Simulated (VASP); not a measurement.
# Hf: convergence, band structure

Hf, Fm-3m (no. 225), 1 atom in the cell. PBE; PAW potentials Hf_pv (PBE set). VASP 6.6.1.

Wanted: band energies at the path's corners within 0.006 eV.

What the run is for: bands; Accuracy asked: tight; Route: KPOINTS_OPT.

Band energies at the path's corners: counted from the Fermi level of the mesh, whose own shifts they hold.

POSCAR:
```
Hf
1.0
    0.0000000000      2.2200000000      2.2200000000
    2.2200000000      0.0000000000      2.2200000000
    2.2200000000      2.2200000000      0.0000000000
Hf
1
Direct
    0.0000000000      0.0000000000      0.0000000000
```

The series start from Plane-wave cutoff (eV): 250; Smearing width (eV): 0.03; k-point mesh: 12 × 12 × 12; Electronic threshold (eV): 1e-6; Precision mode (PREC): Accurate; Bands in all (NBANDS): 19; Aspherical gradient terms in the spheres (LASPH): yes; Highest l that the mixer handles (LMAXMIX): 4. Each series keeps the choices made before it, and each single choice may use up half of a tolerance.

## Plane-wave cutoff (eV)

| Plane-wave cutoff (eV) | Band energies at the path's corners, largest deviation (eV) | Time (s) |
|---|---|---|
| 180 | 0.1073 | 6.4 |
| 220 | 0.0458 | 8.7 |
| 250 | 0.0088 | 8.3 |
| 290 | 0.0033 | 13 |
| 350 | 0.0023 | 16 |
| 440 | 0.0002 | 23 |
| 500 (reference) | 0.0000 | 24 |

Chosen: 350, the loosest value from which every tighter one stays within half of the tolerance.

## Smearing width (eV)

| Smearing width (eV) | Band energies at the path's corners, largest deviation (eV) | Time (s) |
|---|---|---|
| 0.15 | 0.0118 | 16 |
| 0.1 | 0.0062 | 16 |
| 0.07 | 0.0022 | 16 |
| 0.05 | 0.0038 | 16 |
| 0.03 | 0.0025 | 16 |
| 0.02 (reference) | 0.0000 | 15 |

Chosen: 0.03.

These runs use the 12 × 12 × 12 mesh.

## k-point mesh

| k-point mesh | Band energies at the path's corners, largest deviation (eV) | Time (s) |
|---|---|---|
| 5 × 5 × 5 | 0.2761 | 8.4 |
| 6 × 6 × 6 | 0.0748 | 9.1 |
| 8 × 8 × 8 | 0.0245 | 10 |
| 9 × 9 × 9 | 0.0413 | 11 |
| 12 × 12 × 12 | 0.0092 | 16 |
| 14 × 14 × 14 | 0.0299 | 18 |
| 17 × 17 × 17 (reference) | 0.0000 | 24 |

Chosen: 17 × 17 × 17; the next looser run is off by more than half of the tolerance, so convergence isn't shown beyond this value.

## Electronic threshold (eV)

| Electronic threshold (eV) | Band energies at the path's corners, largest deviation (eV) | Time (s) |
|---|---|---|
| 0.001 | 0.0036 | 18 |
| 0.0001 | 0.0036 | 20 |
| 1e-5 | 0.0005 | 22 |
| 1e-6 | 0.0001 | 24 |
| 1e-7 (reference) | 0.0000 | 26 |

Chosen: 1e-5.

## Precision mode (PREC)

| Precision mode (PREC) | Band energies at the path's corners, largest deviation (eV) | Time (s) |
|---|---|---|
| SingleN | 0.0009 | 11 |
| Normal | 0.0000 | 11 |
| Accurate (reference) | 0.0000 | 22 |

Chosen: SingleN.

## Bands in all (NBANDS)

| Bands in all (NBANDS) | Band energies at the path's corners, largest deviation (eV) | Time (s) |
|---|---|---|
| 10 | 0.0002 | 6.4 |
| 11 | 0.0005 | 6.8 |
| 12 | 0.0002 | 7.1 |
| 14 | 0.0002 | 7.8 |
| 19 | 0.0003 | 11 |
| 29 (reference) | 0.0000 | 16 |

Chosen: 10.

## Aspherical gradient terms in the spheres (LASPH)

| Aspherical gradient terms in the spheres (LASPH) | Band energies at the path's corners, largest deviation (eV) | Time (s) |
|---|---|---|
| yes | 0.0000 | 6.4 |
| no | 0.0014 | 5.8 |

Chosen: yes; no other choice that stays within half of the tolerance saves 30 % of the time.

## Highest l that the mixer handles (LMAXMIX)

| Highest l that the mixer handles (LMAXMIX) | Band energies at the path's corners, largest deviation (eV) | Time (s) |
|---|---|---|
| 4 | 0.0000 | 6.4 |
| 2 | 0.0000 | 5.9 |
| 6 | 0.0000 | 6.1 |

Chosen: 4.

## All choices together

| Input | Band energies at the path's corners, largest deviation (eV) | Time (s) |
|---|---|---|
| the program's defaults (naive) | 0.3033 | 2.1 |
| chosen settings | 0.0016 | 6.4 |
| reference settings throughout | 0.0000 | 54 |

The chosen settings stay within the tolerance of the reference run, but the reference itself isn't shown to be converged in: k-point mesh.

## The input

INCAR:
```
GGA = PE
ISMEAR = -1
SIGMA = 0.03
LWAVE = F
LCHARG = F
NBANDS = 10
PREC = SingleN
LASPH = T
LREAL = F
ALGO = Normal
EDIFF = 1E-5
NELM = 120
GGA_COMPAT = F
ENCUT = 350
LMAXMIX = 4
```

KPOINTS:
```
Automatic mesh
0
Gamma
  17 17 17
  0 0 0
```

KPOINTS_OPT:
```
path GXWKGLUWLK,UX
12
line-mode
reciprocal
 0.0000000000  0.0000000000  0.0000000000  G
 0.5000000000  0.0000000000  0.5000000000  X

 0.5000000000  0.0000000000  0.5000000000  X
 0.5000000000  0.2500000000  0.7500000000  W

 0.5000000000  0.2500000000  0.7500000000  W
 0.3750000000  0.3750000000  0.7500000000  K

 0.3750000000  0.3750000000  0.7500000000  K
 0.0000000000  0.0000000000  0.0000000000  G

 0.0000000000  0.0000000000  0.0000000000  G
 0.5000000000  0.5000000000  0.5000000000  L

 0.5000000000  0.5000000000  0.5000000000  L
 0.6250000000  0.2500000000  0.6250000000  U

 0.6250000000  0.2500000000  0.6250000000  U
 0.5000000000  0.2500000000  0.7500000000  W

 0.5000000000  0.2500000000  0.7500000000  W
 0.5000000000  0.5000000000  0.5000000000  L

 0.5000000000  0.5000000000  0.5000000000  L
 0.3750000000  0.3750000000  0.7500000000  K

 0.6250000000  0.2500000000  0.6250000000  U
 0.5000000000  0.0000000000  0.5000000000  X
```

Commands:
```
cat potpaw_PBE.64/Hf_pv/POTCAR > POTCAR
mpirun -np 1 vasp_std > vasp.out
```

Limits: Spin-orbit coupling is off, though it shifts bands of the heavy elements by a tenth of an eV or more.

The chosen input took VASP 6.6.1 6.4 s on 1 core (AMD EPYC 9R45 (Zen 5)), a shared host.

## An input that fails: fixed density asked without a density file (and a path of k points in place of the mesh)

VASP's message: ERROR: charge density could not be read from file CHGCAR for ICHARG>10.

Changes against the starting input:
```
- NELM = 120
+ NELM = 90
+ ICHARG = 11
```
